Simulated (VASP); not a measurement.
# TiAu (P-6m2) in VASP: a series of runs

The runs below take TiAu through single point, with r2SCAN.

All numbers are computed with VASP 6.6.1; they aren't measurements. Logs are shortened: lines on timing, memory, paths and dates and some standing lists are left out, and cuts for length are marked.

## 1. The cell of the first run

The structure is hexagonal, space group P-6m2 (No. 187). Conventional cell: a = 2.986 Å, b = 2.986 Å, c = 4.554 Å, α = 90.00°, β = 90.00°, γ = 120.00°. Ti (site symmetry -6m2) has 6 Au at 2.86 Å and 6 Ti at 2.99 Å within 3.8 Å. Au (site symmetry -6m2) has 6 Ti at 2.86 Å and 6 Au at 2.99 Å within 3.8 Å.

## 2. Single point, r2SCAN, collinear spin

The input, POSCAR:

```
TiAu
1.0
    2.9864759274      0.0000000000      0.0000000000
   -1.4932379637      2.5863640209      0.0000000000
    0.0000000000      0.0000000000      4.5540180000
Ti Au
1 1
Direct
    0.0000000000      0.0000000000      0.0000000000
    0.3333333333      0.6666666667      0.5000000000
```

The input, INCAR.step1:

```
SYSTEM = TiAu
  ALGO = Normal
  EDIFF = 1E-5
  ENCUT = 550
  GGA = PE
  GGA_COMPAT = .FALSE.
  ISMEAR = -1
  ISPIN = 2
  LASPH = .TRUE.
  LCHARG = .FALSE.
  LMAXMIX = 4
  LREAL = .FALSE.
  LWAVE = .TRUE.
  MAGMOM = 0.86 0
  NBANDS = 22
  NELM = 200
  NUPDOWN = 0.86
  PREC = Accurate
  SIGMA = 0.05
```

The input, INCAR.step2:

```
SYSTEM = TiAu
  ALGO = Normal
  EDIFF = 1E-6
  ENCUT = 550
  GGA_COMPAT = .FALSE.
  ISIF = 2
  ISMEAR = -1
  ISPIN = 2
  ISTART = 1
  LASPH = .TRUE.
  LCHARG = .FALSE.
  LMAXMIX = 4
  LMIXTAU = .TRUE.
  LORBIT = 11
  LREAL = .FALSE.
  LWAVE = .FALSE.
  MAGMOM = 0.86 0
  METAGGA = R2SCAN
  NBANDS = 22
  NELM = 200
  NUPDOWN = 0.86
  PREC = Accurate
  SIGMA = 0.05
```

The input, KPOINTS:

```
k-points
0
G
  13 13 7
  0 0 0
```

Potentials or basis: VASP PAW PBE potentials, release 64 (Ti_sv, Au).

On the command line:

```bash
$ cat potpaw_PBE.64/Ti_sv/POTCAR potpaw_PBE.64/Au/POTCAR > POTCAR
$ cp INCAR.step1 INCAR
$ mpirun -np 1 vasp_std > vasp.out
$ cp INCAR.step2 INCAR
$ mpirun -np 1 vasp_std > vasp.out
```

OUTCAR:

```text
SYSTEM = TiAu
   EDIFF = 1E-6
   ENCUT = 550
   ISIF = 2
   ISMEAR = -1
   ISPIN = 2
   ISTART = 1
   LASPH = .TRUE.
   LORBIT = 11
   LREAL = .FALSE.
   METAGGA = R2SCAN
   NELM = 200
   NUPDOWN = 0.86
   PREC = Accurate

 ion  position               nearest neighbor table
   1  0.000  0.000  0.000-   2 2.86   2 2.86   2 2.86   2 2.86   2 2.86   2 2.86
   2  0.333  0.667  0.500-   1 2.86   1 2.86   1 2.86   1 2.86   1 2.86   1 2.86

  LATTYP: Found a hexagonal cell.
 ALAT       =     2.9864759274
 C/A-ratio  =     1.5248801968

  Lattice vectors:

 A1 = (   2.9864759274,   0.0000000000,   0.0000000000)
 A2 = (  -1.4932379637,   2.5863640209,   0.0000000000)
 A3 = (   0.0000000000,   0.0000000000,   4.5540180000)

Analysis of symmetry for initial positions (statically):
=====================================================================
 Subroutine PRICEL returns:
 Original cell was already a primitive cell.

 Routine SETGRP: Setting up the symmetry group for a
 hexagonal supercell.

 Subroutine GETGRP returns: Found 12 space group operations
 (whereof 12 operations were pure point group operations)
 out of a pool of 24 trial point group operations.

The static configuration has the point symmetry D_3h.

Analysis of symmetry for dynamics (positions and initial velocities):
=====================================================================
 Subroutine PRICEL returns:
 Original cell was already a primitive cell.

 Routine SETGRP: Setting up the symmetry group for a
 hexagonal supercell.

 Subroutine GETGRP returns: Found 12 space group operations
 (whereof 12 operations were pure point group operations)
 out of a pool of 24 trial point group operations.

The dynamic configuration has the point symmetry D_3h.

Analysis of structural, dynamic, and magnetic symmetry:
=====================================================================
 Subroutine PRICEL returns:
 Original cell was already a primitive cell.

 Routine SETGRP: Setting up the symmetry group for a
 hexagonal supercell.

 Subroutine GETGRP returns: Found 12 space group operations
 (whereof 12 operations were pure point group operations)
 out of a pool of 24 trial point group operations.

The overall configuration has the point symmetry D_3h.

 Subroutine INISYM returns: Found 12 space group operations
 (whereof 12 operations are pure point group operations),
 and found     1 'primitive' translations

----------------------------------------------------------------------------------------

                                     Primitive cell

  volume of cell :      35.1758

  direct lattice vectors                    reciprocal lattice vectors
     2.986475927  0.000000000  0.000000000     0.334842813  0.193321588  0.000000000
    -1.493237964  2.586364021  0.000000000     0.000000000  0.386643176  0.000000000
     0.000000000  0.000000000  4.554018000     0.000000000  0.000000000  0.219586308

  length of vectors
     2.986475927  2.986475927  4.554018000     0.386643176  0.386643176  0.219586308

  position of ions in fractional coordinates (direct lattice)
     0.000000000  0.000000000  0.000000000
     0.333333333  0.666666667  0.500000000

  ion indices of the primitive-cell ions
   primitive index   ion index
                 1           1
                 2           2

----------------------------------------------------------------------------------------

 KPOINTS: k-points

Automatic generation of k-mesh.
 Grid dimensions read from file:
 generate k-points for:   13   13    7

 Generating k-lattice:

  Cartesian coordinates                     Fractional coordinates (reciprocal lattice)
     0.025757139  0.014870891  0.000000000     0.076923077  0.000000000  0.000000000
     0.000000000  0.029741783  0.000000000     0.000000000  0.076923077  0.000000000
     0.000000000  0.000000000  0.031369473     0.000000000  0.000000000  0.142857143

  Length of vectors
     0.029741783  0.029741783  0.031369473

  Shift w.r.t. Gamma in fractional coordinates (k-lattice)
     0.000000000  0.000000000  0.000000000

 Subroutine IBZKPT returns following result:
 ===========================================

 Found     84 irreducible k-points:

 Following reciprocal coordinates:
            Coordinates               Weight
  0.000000  0.000000  0.000000      1.000000
  0.076923 -0.000000  0.000000      6.000000
  0.153846 -0.000000  0.000000      6.000000
  0.230769 -0.000000  0.000000      6.000000
  0.307692 -0.000000  0.000000      6.000000
  0.384615 -0.000000  0.000000      6.000000
[... 16 lines left out ...]
  0.076923 -0.000000  0.142857     12.000000
  0.153846 -0.000000  0.142857     12.000000
 [... further k-points ...]
   k-points           NKPTS =     84   k-points in BZ     NKDIM =     84   number of bands    NBANDS=     22
   number of dos      NEDOS =    301   number of ions     NIONS =      2
   total plane-waves  NPLWV =  20736
   dimension x,y,z NGX =    24 NGY =   24 NGZ =   36
   dimension x,y,z NGXF=    48 NGYF=   48 NGZF=   72
   ions per type =               1   1
   NGX,Y,Z   is equivalent  to a cutoff of  13.36, 13.36, 13.14 a.u.
   NGXF,Y,Z  is equivalent  to a cutoff of  26.72, 26.72, 26.28 a.u.
 SYSTEM =  TiAu
   PREC   = accura    normal or accurate (medium, high low for compatibility)
   ISTART =      1    job   : 0-new  1-cont  2-samecut
   ICHARG =      0    charge: 1-file 2-atom 10-const
   ISPIN  =      2    spin polarized calculation?
   LNONCOLLINEAR =      F non collinear calculations
   LSORBIT =      F    spin-orbit coupling
   LASPH  =      T    aspherical Exc in radial PAW
   ENCUT  =  550.0 eV  40.42 Ry    6.36 a.u.   5.71  5.71  8.71*2*pi/ulx,y,z
   NELM   =    200;   NELMIN=  2; NELMDL=  0     # of ELM steps
   EDIFF  = 0.1E-05   stopping-criterion for ELM
   LREAL  =      F    real-space projection
   EDIFFG = 0.1E-04   stopping-criterion for IOM
   NSW    =      0    number of steps for IOM
   IBRION =     -1    ionic relax: 0-MD 1-quasi-New 2-CG
   NFREE  =      0    steps in history (QN), initial steepest desc. (CG)
   ISIF   =      2    stress and relaxation
   ISYM   =      2    0-nonsym 1-usesym 2-fastsym
   POTIM  = 0.5000    time-step for ionic-motion
   TEBEG  =    0.0;   TEEND  =   0.0 temperature during run
   PSTRESS=    0.0 pullay stress
   NELECT =      23.0000    total number of electrons
   NUPDOWN=       0.8600    fix difference up-down
   EMIN   =  10.00;   EMAX   =-10.00  energy-range for DOS
   EFERMI =   0.00;   METHOD = LEGACY
   ISMEAR =    -1;   SIGMA  =   0.05  broadening in eV -4-tet -1-fermi 0-gaus
   EFERMI_NEDOS =   21; number of points for ismear=-14 and -15
   IALGO  =     38    algorithm
   IMIX   =      4    mixing-type and parameters
     AMIX     =   0.40;   BMIX     =  1.00
     AMIX_MAG =   1.60;   BMIX_MAG =  1.00
  volume/ion in A,a.u.               =      17.59       118.69
  Fermi-wavevector in a.u.,A,eV,Ry     =   1.420920  2.685150 27.470350  2.019014
  Thomas-Fermi vector in A             =   2.541784
   LORBIT       =     11    0 simple, 1 ext, 2 COOP (PROOUT), +10 PAW based schemes
   METAGGA = R2SCAN    functional components
   LHFCALC =     F    Hartree Fock is set to
   AEXX    =    0.0000 exact exchange contribution
   IVDW    =     0    specifies the selected vdW correction
   LEPSILON=     F    determine dielectric tensor
   LRPA    =     F    only Hartree local field effects (RPA)
 spin polarized calculation
  energy-cutoff  :      550.00
  volume of cell :       35.18
 maximum number of plane-waves:      1046
 NGX is ok and might be reduce to    24
   NGX = 11   NGY = 11   NGZ = 17

 number of electron      23.0000007 magnetization       0.8600001

 Free energy of the ion-electron system (eV)
  ---------------------------------------------------
  ext. energy  EPLUGINS =         0.00000000
  ---------------------------------------------------
  free energy    TOTEN  =       -63.92404458 eV

  energy without entropy =      -63.91427025  energy(sigma->0) =      -63.91915741

 E-fermi :   8.8988     XC(G=0): -12.9042

 val. band max:        8.8977948354   @ k =   0.3846   0.1538   0.0000
 cond. band min:       8.7786332934   @ k =   0.0000   0.0000   0.0000
 fundamental gap:     -0.1191615420
 Fermi energy:         8.7615976851

 spin component 1

 k-point     1 :       0.0000    0.0000    0.0000
  band No.  band energies     occupation
      1     -51.0404      1.00000
      2     -26.2422      1.00000
      3     -26.0139      1.00000
      4     -26.0139      1.00000
      5      -0.2075      1.00000
      6       2.3487      1.00000
[... 14 lines left out ...]
     21      26.4415      0.00000
     22      26.7931      0.00000

 k-point     2 :       0.0769   -0.0000    0.0000
  band No.  band energies     occupation
      1     -51.0368      1.00000
      2     -26.2389      1.00000
      3     -26.0386      1.00000
      4     -26.0195      1.00000
      5      -0.0286      1.00000
      6       2.4357      1.00000
[... 542 lines left out ...]
 k-point    24 :       0.1538   -0.0000    0.1429
  band No.  band energies     occupation
      1     -51.0268      1.00000
      2     -26.2314      1.00000
      3     -26.1064      1.00000
      4     -26.0350      1.00000
      5       0.6297      1.00000
      6       2.7132      1.00000
[... 14 lines left out ...]
     21      25.4775      0.00000
     22      26.8855      0.00000

 [... further k-points ...]

 spin component 2

 k-point     1 :       0.0000    0.0000    0.0000
  band No.  band energies     occupation
      1     -50.2907      1.00000
      2     -25.6909      1.00000
      3     -25.1729      1.00000
      4     -25.1729      1.00000
      5      -0.0311      1.00000
      6       2.5038      1.00000
[... 14 lines left out ...]
     21      26.6130      0.00000
     22      26.9340      0.00000

 k-point     2 :       0.0769   -0.0000    0.0000
  band No.  band energies     occupation
      1     -50.2873      1.00000
      2     -25.6876      1.00000
      3     -25.1960      1.00000
      4     -25.1782      1.00000
      5       0.1491      1.00000
      6       2.5755      1.00000
[... 542 lines left out ...]
 k-point    24 :       0.1538   -0.0000    0.1429
  band No.  band energies     occupation
      1     -50.2780      1.00000
      2     -25.6802      1.00000
      3     -25.2597      1.00000
      4     -25.1929      1.00000
      5       0.7940      1.00000
      6       2.8278      1.00000
[... 14 lines left out ...]
     21      25.8755      0.00000
     22      27.1207      0.00000

 [... further k-points ...]
[... 5 lines left out ...]
  --------------------------------------------------------------------------------------
  -------------------------------------------------------------------------------------
  Total       -0.4292920     -0.4292920     -0.8760100     -0.0000000      0.0000000      0.0000000
  in kB      -19.5532938    -19.5532938    -39.9003072     -0.0000000      0.0000000      0.0000000
  external PRESSURE =     -26.3356316 kB  Pullay stress =       0.0000000 kB

 VOLUME and BASIS-vectors are now :
 -----------------------------------------------------------------------------
  energy-cutoff  :      550.00
  volume of cell :       35.18
      direct lattice vectors                 reciprocal lattice vectors
     2.986475927  0.000000000  0.000000000     0.334842813  0.193321588  0.000000000
    -1.493237964  2.586364021  0.000000000     0.000000000  0.386643176  0.000000000
     0.000000000  0.000000000  4.554018000     0.000000000  0.000000000  0.219586308

 POSITION                                       TOTAL-FORCE (eV/Angst)
 -----------------------------------------------------------------------------------
      0.00000      0.00000      0.00000        -0.000000      0.000000      0.000000
     -0.00000      1.72424      2.27701         0.000000      0.000000      0.000000
 -----------------------------------------------------------------------------------
    total drift:                                0.000000     -0.000000     -0.000000

  FREE ENERGIE OF THE ION-ELECTRON SYSTEM (eV)
  ---------------------------------------------------
  free  energy   TOTEN  =       -63.9240445768 eV

  energy  without entropy=      -63.9142702472  energy(sigma->0) =      -63.91915741

 total charge

# of ion       s       p       d       tot
------------------------------------------
    1        2.203   6.114   1.805  10.122
    2        0.679   0.435   8.638   9.752
--------------------------------------------------
tot          2.882   6.549  10.444  19.874

 magnetization (x)

# of ion       s       p       d       tot
------------------------------------------
    1        0.013   0.032   0.576   0.622
    2       -0.011   0.003   0.003  -0.005
--------------------------------------------------
tot          0.002   0.036   0.579   0.616
```

Run time: 9.2 min. Hardware: 1 thread of Oxide Virtual Turin-like, shared host; peak memory 0.23 GiB.

Results:

- Free energy: -63.9240 eV
- Pressure: -2.6 GPa
- Net moment: 0.86 μB per cell
- Site moments: Ti +0.62; Au -0.01 μB
- Valence electrons inside the program's atomic spheres: Ti 10.12; Au 9.75

Caveat: the PAW data sets were made with another functional, which shifts forces and pressure a little; spin-orbit coupling is left out, which moves the levels of the heavy elements; the total moment is fixed, so each spin has its own Fermi level and the state may be an excited one.

[end of part 1 of 2]
